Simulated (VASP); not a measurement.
## MnAu2: cell size and functional

Which functional gives which lattice for MnAu2? The starting structure is a computed structure from the Materials Project. The first relaxation on each setting starts from this cell expanded by 3 % in volume.

Method: Kohn-Sham DFT with plane waves and PAW; PBEsol, LDA, PBE, PBEsol + D3(BJ), r2SCAN, r2SCAN + rVV10, optB86b-vdW and AM05, in VASP 6.6.1.

### Step 1. Starting point

Symmetry: I4/mmm, No. 139, tetragonal system. Conventional cell: a = 3.388 Å, b = 3.388 Å, c = 8.755 Å, α = 90.00°, β = 90.00°, γ = 90.00°. Nearest to Au lie 5 Mn at 2.78 to 2.97 Å and 5 Au at 2.81 to 2.86 Å. Nearest to Mn lie 10 Au at 2.78 to 2.97 Å. Farther neighbours are not listed.

Coordinates:

```
Au Mn
1.0
     0.00000   -3.38824    0.00000
    -3.38824    0.00000    0.00000
     1.69412   -1.69412   -4.37766
Au Mn
2 1
Direct
  0.33967 0.66033 0.32066
  0.66033 0.33967 0.67934
  0.00000 0.00000 0.00000
```

### Step 2. Relaxation with PBEsol

PBEsol restores the gradient expansion of exchange and is tuned for the cells of solids. This run starts from the cell of an earlier relaxation, which isn't shown; the restart sets up the plane waves anew.

File INCAR:

```
SYSTEM = MnAu2
PREC = Accurate
ENCUT = 450
EDIFF = 1E-06
NELM = 100
ISMEAR = 1
SIGMA = 0.15
LREAL = .FALSE.
ALGO = Normal
GGA = PS
NBANDS = 28
ISPIN = 2
MAGMOM = 0 0 4
LASPH = .TRUE.
LMAXMIX = 4
LORBIT = 11
LWAVE = .FALSE.
LCHARG = .FALSE.
KPAR = 8
IBRION = 2
NSW = 50
ISIF = 3
EDIFFG = -0.006
```

File POSCAR:

```
MnAu2
1.0
    0.0000000000     -3.3412600823      0.0000000000
   -3.3412600823      0.0000000000      0.0000000000
    1.6706300412     -1.6706300412     -4.2959495411
Au Mn
2 1
Direct
    0.3390409868      0.6609590132      0.3219180263
    0.6609590132      0.3390409868      0.6780819737
    0.0000000000      0.0000000000      0.0000000000
```

File KPOINTS:

```
Automatic mesh
0
Gamma
12 12 12
0 0 0
```

PAW data sets: Au and Mn_pv (PBE family, release 64).

On the command line:

```bash
> mpirun -np 8 vasp_std
```

What it wrote:

```text
[banner, memory and clock lines left out]
running    8 mpi-ranks, on    1 nodes
 distrk:  each k-point on    1 cores,    8 groups
 distr:  one band on    1 cores,    1 groups

 POSCAR found type information on POSCAR AuMn
 POSCAR found :  2 types and       3 ions
|                                                                             |
|           W    W    AA    RRRRR   N    N  II  N    N   GGGG   !!!           |
|           W    W   A  A   R    R  NN   N  II  NN   N  G    G  !!!           |
|           W    W  A    A  R    R  N N  N  II  N N  N  G       !!!           |
|           W WW W  AAAAAA  RRRRR   N  N N  II  N  N N  G  GGG   !            |
|           WW  WW  A    A  R   R   N   NN  II  N   NN  G    G                |
|           W    W  A    A  R    R  N    N  II  N    N   GGGG   !!!           |
|                                                                             |
|     For optimal performance we recommend to set                             |
|       NCORE = 2 up to number-of-cores-per-socket                            |
|     NCORE specifies how many cores store one orbital (NPAR=cpu/NCORE).      |
|     This setting can greatly improve the performance of VASP for DFT.       |
|     The default, NCORE=1 might be grossly inefficient on modern             |
|     multi-core architectures or massively parallel machines. Do your        |
|     Unfortunately you need to use the default for GW and RPA                |
|     calculations (for HF NCORE is supported but not extensively tested      |
|     yet).                                                                   |
|                                                                             |

|                                                                             |
|               ----> ADVICE to this user running VASP <----                  |
|                                                                             |
|     You enforced a specific xc type in the INCAR file but a different       |
|     [... a line on the potential file left out ...]
|     I HOPE YOU KNOW WHAT YOU ARE DOING!                                     |
|                                                                             |

 LDA part: xc-table for (Slater+PW92), standard interpolation
 POSCAR, INCAR and KPOINTS ok, starting setup
 FFT: planning ... GRIDC
 FFT: planning ... GRID_SOFT
 FFT: planning ... GRID
 WAVECAR not read
 entering main loop
       N       E                     dE             d eps       ncg     rms          rms(c)
DAV:   1     0.275246502838E+03    0.27525E+03   -0.16766E+04 18624   0.121E+03
DAV:   2    -0.847946765038E+01   -0.28373E+03   -0.26653E+03 18628   0.337E+02
DAV:   3    -0.192612446438E+02   -0.10782E+02   -0.10619E+02 20172   0.736E+01
DAV:   4    -0.193717872838E+02   -0.11054E+00   -0.11049E+00 20428   0.730E+00
DAV:   5    -0.193737787446E+02   -0.19915E-02   -0.19914E-02 19720   0.986E-01    0.164E+01
DAV:   6    -0.180718600390E+02    0.13019E+01   -0.57841E+00 19500   0.270E+01    0.109E+01
DAV:   7    -0.179191331671E+02    0.15273E+00   -0.17879E+00 19672   0.268E+01    0.889E+00
DAV:   8    -0.177451222589E+02    0.17401E+00   -0.33871E-01 19668   0.680E+00    0.395E+00
DAV:   9    -0.177355985362E+02    0.95237E-02   -0.44969E-02 21140   0.263E+00    0.164E+00
DAV:  10    -0.177375726985E+02   -0.19742E-02   -0.13217E-02 19580   0.120E+00    0.208E-01
DAV:  11    -0.177378269214E+02   -0.25422E-03   -0.10000E-03 19796   0.349E-01    0.655E-02
DAV:  12    -0.177378472081E+02   -0.20287E-04   -0.13521E-04 19796   0.833E-02    0.345E-02
DAV:  13    -0.177378483887E+02   -0.11806E-05   -0.70465E-06 20392   0.188E-02    0.131E-02
DAV:  14    -0.177378479343E+02    0.45448E-06   -0.12486E-06 13252   0.842E-03
   1 F= -.17737848E+02 E0= -.17738214E+02  d E =-.177378E+02  mag=     3.9688
 curvature:   0.00 expect dE= 0.000E+00 dE for cont linesearch  0.000E+00
 trial: gam= 0.00000 g(F)=  0.405E-07 g(S)=  0.212E-04 ort = 0.000E+00 (trialstep = 0.100E+01)
 search vector abs. value=  0.213E-04
 bond charge predicted
       N       E                     dE             d eps       ncg     rms          rms(c)
DAV:   1    -0.177383190008E+02   -0.47061E-03   -0.68004E-03 19736   0.781E-01    0.180E-01
DAV:   2    -0.177379286926E+02    0.39031E-03   -0.14950E-03 19560   0.484E-01    0.171E-01
DAV:   3    -0.177378466949E+02    0.81998E-04   -0.25275E-04 19676   0.270E-01    0.608E-02
DAV:   4    -0.177378393088E+02    0.73862E-05   -0.28847E-05 19768   0.574E-02    0.273E-02
DAV:   5    -0.177378380882E+02    0.12205E-05   -0.24560E-06 17824   0.153E-02    0.133E-02
DAV:   6    -0.177378378922E+02    0.19600E-06   -0.16236E-06 15172   0.148E-02
   2 F= -.17737838E+02 E0= -.17738197E+02  d E =0.100420E-04  mag=     3.9680
 trial-energy change:    0.000010  1 .order   -0.000003   -0.000021    0.000015
 step:   0.5824(harm=  0.5824)  dis= 0.00002  next Energy=   -17.737854 (dE=-0.619E-05)
 bond charge predicted
       N       E                     dE             d eps       ncg     rms          rms(c)
DAV:   1    -0.177379322100E+02   -0.94122E-04   -0.12174E-03 19716   0.331E-01    0.758E-02
DAV:   2    -0.177378630119E+02    0.69198E-04   -0.26215E-04 19536   0.203E-01    0.720E-02
DAV:   3    -0.177378489975E+02    0.14014E-04   -0.44301E-05 19644   0.112E-01    0.253E-02
DAV:   4    -0.177378474758E+02    0.15218E-05   -0.49951E-06 18556   0.238E-02    0.114E-02
DAV:   5    -0.177378470409E+02    0.43482E-06   -0.39904E-07  9548   0.649E-03
   3 F= -.17737847E+02 E0= -.17738209E+02  d E =0.893323E-06  mag=     3.9684
 curvature:  -0.29 expect dE=-0.188E-05 dE for cont linesearch -0.104E-05
 trial: gam= 0.00000 g(F)=  0.107E-08 g(S)=  0.647E-05 ort =-0.871E-05 (trialstep = 0.916E+00)
 search vector abs. value=  0.647E-05
 reached required accuracy - stopping structural energy minimisation
```

Run time: 89 s. Hardware: 8 MPI ranks of AMD EPYC 7R43, shared host; peak memory 2.9 GiB; 12 min of CPU time.

Lines that name or quote the potential files are left out of all logs, and their timing lines are given in words.

Parts of OUTCAR (step 2):

```text
ion  position               nearest neighbor table
   1  0.339  0.661  0.322-   3 2.74   3 2.74   3 2.74   3 2.74   2 2.77   2 2.81   2 2.81   2 2.81
                             2 2.81   3 2.91
   2  0.661  0.339  0.678-   3 2.74   3 2.74   3 2.74   3 2.74   1 2.77   1 2.81   1 2.81   1 2.81
                             1 2.81   3 2.91
   3  0.000  0.000  0.000-   1 2.74   2 2.74   2 2.74   1 2.74   2 2.74   1 2.74   1 2.74   2 2.74
                             1 2.91   2 2.91

  LATTYP: Found a body centered tetragonal cell.
 ALAT       =     3.3412600823
 C/A-ratio  =     2.5714547418

 Subroutine GETGRP returns: Found 16 space group operations
 (whereof 16 operations were pure point group operations)

The static configuration has the point symmetry D_4h.

 Found    163 irreducible k-points:

   k-points           NKPTS =    163   k-points in BZ     NKDIM =    163   number of bands    NBANDS=     28

   dimension x,y,z NGX =    24 NGY =   24 NGZ =   36
   dimension x,y,z NGXF=    48 NGYF=   48 NGZF=   72

   ENCUT  =  450.0 eV  33.07 Ry    5.75 a.u.   5.78  5.78  8.48*2*pi/ulx,y,z

   NELECT =      35.0000    total number of electrons

 k-points in reciprocal lattice and weights: Automatic mesh
   0.00000000  0.00000000  0.00000000       0.001
   0.08333333  0.00000000 -0.00000000       0.005
   0.16666667  0.00000000  0.00000000       0.005
   0.25000000  0.00000000  0.00000000       0.005
   0.33333333  0.00000000  0.00000000       0.005
   0.41666667  0.00000000 -0.00000000       0.005
   0.50000000  0.00000000  0.00000000       0.002
   0.08333333  0.08333333  0.00000000       0.002
   0.16666667  0.08333333  0.00000000       0.009
[...]
-0.08333333  0.08333333  0.41666667       0.002
   0.00000000  0.00000000  0.50000000       0.001

 average (electrostatic) potential at core
       1 -64.5826       2 -64.5826       3 -65.3450

 E-fermi :   9.1805

 spin component 1
 k-point     1 :       0.0000    0.0000    0.0000
  band No.  band energies     occupation
    ...
     15       6.2434      1.00000
     16       6.7097      1.00000
     17       6.7097      1.00000
     18       7.1774      1.00000
     19       7.5562      1.00000
     20      11.5520     -0.00000
     21      11.8381     -0.00000
     22      18.5319      0.00000
     23      18.5319      0.00000
     24      18.8513      0.00000
    ...

 k-point     2 :       0.0833    0.0000   -0.0000
  band No.  band energies     occupation
    ...
     15       6.2373      1.00000
     16       6.7006      1.00000
     17       7.0116      1.00000
     18       7.1593      1.00000
     19       7.6426      1.00000
     20      11.1956     -0.00000
     21      12.4680      0.00000
     22      16.8258      0.00000
     23      17.8529      0.00000
     24      18.1922      0.00000
    ...

 k-point     3 :       0.1667    0.0000    0.0000
  band No.  band energies     occupation
    ...
     15       6.3208      1.00000
     16       6.6832      1.00000
     17       7.1178      1.00000
     18       7.3726      1.00000
     19       7.8385      1.00000
     20      10.8501     -0.00000
     21      13.5029      0.00000
     22      14.5863      0.00000
     23      16.4751      0.00000
     24      18.0164      0.00000
    ...

 k-point     4 :       0.2500    0.0000    0.0000
  band No.  band energies     occupation
    ...
     15       6.4301      1.00000
     16       6.7281      1.00000
     17       7.0759      1.00000
     18       7.6436      1.00000
     19       7.9644      1.00000
     20      10.4331     -0.00000
     21      12.3732      0.00000
     22      14.5727      0.00000
     23      15.6862      0.00000
     24      18.2266      0.00000
    ...

 k-point     5 :       0.3333    0.0000    0.0000
  band No.  band energies     occupation
    ...
     15       6.5003      1.00000
     16       6.9515      1.00000
     17       7.0480      1.00000
     18       7.8330      1.00000
     19       7.9060      1.00000
     20       9.7523     -0.00000
     21      10.4945     -0.00000
     22      14.2482      0.00000
     23      16.8485      0.00000
     24      18.8642      0.00000
    ...

 k-point     6 :       0.4167    0.0000   -0.0000
  band No.  band energies     occupation
    ...
     16       7.0336      1.00000
     17       7.3131      1.00000
     18       7.6726      1.00000
     19       7.9752      1.00000
     20       8.6086      1.00000
     21       9.2836      0.04464
     22      13.8871      0.00000
     23      18.5628      0.00000
     24      19.8607      0.00000
     25      21.2462      0.00000
    ...

  Total        0.0081964      0.0081964      0.0163648      0.0000000      0.0000000     -0.0000000
  in kB        0.2739635      0.2739635      0.5469882      0.0000000      0.0000000     -0.0000000
  external PRESSURE =       0.3649717 kB  Pullay stress =       0.0000000 kB

  energy-cutoff  :      450.00
  volume of cell :       47.93
      direct lattice vectors                 reciprocal lattice vectors
     0.000000000 -3.340476196  0.000000000    -0.000000000 -0.299358517  0.116397447
    -3.340476196  0.000000000 -0.000000000    -0.299358517 -0.000000000 -0.116397447
     1.670238098 -1.670238098 -4.295626872     0.000000000 -0.000000000 -0.232794893

 POSITION                                       TOTAL-FORCE (eV/Angst)
 -----------------------------------------------------------------------------------
     -1.67024     -1.67024     -1.38286         0.000000     -0.000000     -0.000105
      0.00000     -3.34048     -2.91277        -0.000000      0.000000      0.000105
     -0.00000     -0.00000     -0.00000         0.000000     -0.000000      0.000000
 -----------------------------------------------------------------------------------
    total drift:                                0.000000      0.000000      0.000000

  FREE ENERGIE OF THE ION-ELECTRON SYSTEM (eV)
  ---------------------------------------------------
  free  energy   TOTEN  =       -17.7378470409 eV

  energy  without entropy=      -17.7389333882  energy(sigma->0) =      -17.73820916

 reached required accuracy - stopping structural energy minimisation

 total charge
# of ion       s       p       d       tot
------------------------------------------
    1        0.631   0.429   8.681   9.742
    2        0.631   0.429   8.681   9.742
    3        0.272   6.225   4.959  11.456
--------------------------------------------------
tot          1.535   7.083  22.322  30.940

 magnetization (x)
# of ion       s       p       d       tot
------------------------------------------
    1       -0.034  -0.027   0.097   0.037
    2       -0.034  -0.027   0.097   0.037
    3        0.024   0.015   3.747   3.787
--------------------------------------------------
tot         -0.043  -0.038   3.942   3.862

[... 6 further parts left out ...]
```

CONTCAR:

```
MnAu2
   1.00000000000000
     0.0000000000000000   -3.3404761958961617    0.0000000000000029
    -3.3404761958961617    0.0000000000000000   -0.0000000000000029
     1.6702380979980653   -1.6702380979980653   -4.2956268723543083
  Au              Mn
     2     1
Direct
     0.3390388674396346    0.6609611325603654    0.3219222650207289
     0.6609611325603654    0.3390388674396346    0.6780777349792710
     0.0000000000000000    0.0000000000000000    0.0000000000000000
```

The cell holds one magnetic atom, so no antiferromagnetic order fits into it. The PAW data sets were made with PBE, which is usual practice but a small mismatch for other functionals. The run keeps the 16 symmetry operations of its start, so it cannot find a distortion of lower symmetry.

With PBEsol the relaxed cell holds 15.978 Å³ an atom, -4.62 % against the starting cell, with a = 3.340 Å and c = 8.591 Å.

### Step 3. Relaxation with LDA

LDA, the lowest rung, knows the local density alone. This run starts from the cell of an earlier relaxation, which isn't shown; the restart sets up the plane waves anew.

INCAR, as its differences from that of step 2:

```diff
@@ -9,3 +9,3 @@
 ALGO = Normal
-GGA = PS
+GGA = CA
 NBANDS = 28
```

File POSCAR:

```
MnAu2
1.0
    0.0000000000     -3.3100294482      0.0000000000
   -3.3100294482      0.0000000000      0.0000000000
    1.6550147242     -1.6550147242     -4.2363686748
Au Mn
2 1
Direct
    0.3388580947      0.6611419053      0.3222838105
    0.6611419053      0.3388580947      0.6777161895
    0.0000000000      0.0000000000      0.0000000000
```

KPOINTS is that of step 2.

The projector-augmented-wave data sets are Au and Mn_pv (LDA family, release 64).

On the command line:

```bash
> mpirun -np 8 vasp_std
```

What it wrote:

```text
[banner, memory and clock lines left out]
running    8 mpi-ranks, on    1 nodes
[...]
[... a notice as in an earlier step ...]

 LDA part: xc-table for (Slater(with rela. corr.)+CA(PZ))
 , standard interpolation
 POSCAR, INCAR and KPOINTS ok, starting setup
[...]
entering main loop
       N       E                     dE             d eps       ncg     rms          rms(c)
DAV:   1     0.278506296454E+03    0.27851E+03   -0.16792E+04 18488   0.123E+03
DAV:   2    -0.942700144071E+01   -0.28793E+03   -0.27107E+03 18668   0.341E+02
DAV:   3    -0.202571360796E+02   -0.10830E+02   -0.10667E+02 20136   0.742E+01
DAV:   4    -0.203672103812E+02   -0.11007E+00   -0.11002E+00 20588   0.732E+00
[...]
DAV:  12    -0.187419714879E+02   -0.28104E-04   -0.12764E-04 19816   0.865E-02    0.358E-02
DAV:  13    -0.187419698029E+02    0.16850E-05   -0.71616E-06 20416   0.202E-02    0.163E-02
DAV:  14    -0.187419694050E+02    0.39793E-06   -0.13547E-06 12820   0.930E-03
   1 F= -.18741969E+02 E0= -.18741538E+02  d E =-.187420E+02  mag=     3.8118
[... from here on, the cycles between the ionic steps are left out ...]
   2 F= -.18741936E+02 E0= -.18741510E+02  d E =0.331979E-04  mag=     3.8075
   3 F= -.18741981E+02 E0= -.18741551E+02  d E =-.119120E-04  mag=     3.8105
   4 F= -.18741980E+02 E0= -.18741549E+02  d E =-.101882E-04  mag=     3.8110
   5 F= -.18741981E+02 E0= -.18741550E+02  d E =-.111608E-04  mag=     3.8109
[...]
reached required accuracy - stopping structural energy minimisation
```

Run time: 1.9 min. Hardware: 8 MPI ranks; peak memory 2.7 GiB.

From OUTCAR (step 3):

```text
  Total       -0.0098772     -0.0098772      0.0002027      0.0000000      0.0000000     -0.0000000
  in kB       -0.3411246     -0.3411246      0.0070018      0.0000000      0.0000000     -0.0000000
  external PRESSURE =      -0.2250825 kB  Pullay stress =       0.0000000 kB

 POSITION                                       TOTAL-FORCE (eV/Angst)
 -----------------------------------------------------------------------------------
     -1.65470     -1.65470     -1.36514         0.000000     -0.000000     -0.002433
      0.00000     -3.30941     -2.87060        -0.000000      0.000000      0.002433
     -0.00000     -0.00000      0.00000        -0.000000      0.000000      0.000000
 -----------------------------------------------------------------------------------
    total drift:                                0.000000     -0.000000     -0.000000

  FREE ENERGIE OF THE ION-ELECTRON SYSTEM (eV)
  ---------------------------------------------------
  free  energy   TOTEN  =       -18.7419805658 eV

  energy  without entropy=      -18.7406887671  energy(sigma->0) =      -18.74154997

 magnetization (x)
# of ion       s       p       d       tot
------------------------------------------
    1       -0.030  -0.024   0.104   0.050
    2       -0.030  -0.024   0.104   0.050
    3        0.019   0.009   3.567   3.595
--------------------------------------------------
tot         -0.042  -0.038   3.775   3.695

[... 2 parts as in an earlier step ...]

[... 2 further parts left out ...]
[key lines of the parts left out:]
E-fermi :   9.6148
```

With LDA the relaxed cell holds 15.464 Å³ an atom, -7.69 % against the starting cell, with a = 3.309 Å and c = 8.471 Å. That is -3.22 % from PBEsol.

(Continued in part 2 of 3.)

[Lines on the potential files, build, host, timing and source positions are cut from VASP's logs without a mark.]

[Logs are printed without paths, hosts, clocks, repeated set-up lines and the standing remarks that a program may print on its own settings, such as how far it seeks lower states.]

[Hosts, paths, dates, database ids (printed as entryN), source tags and the programs' standing remarks are cut or masked in the printed files.]
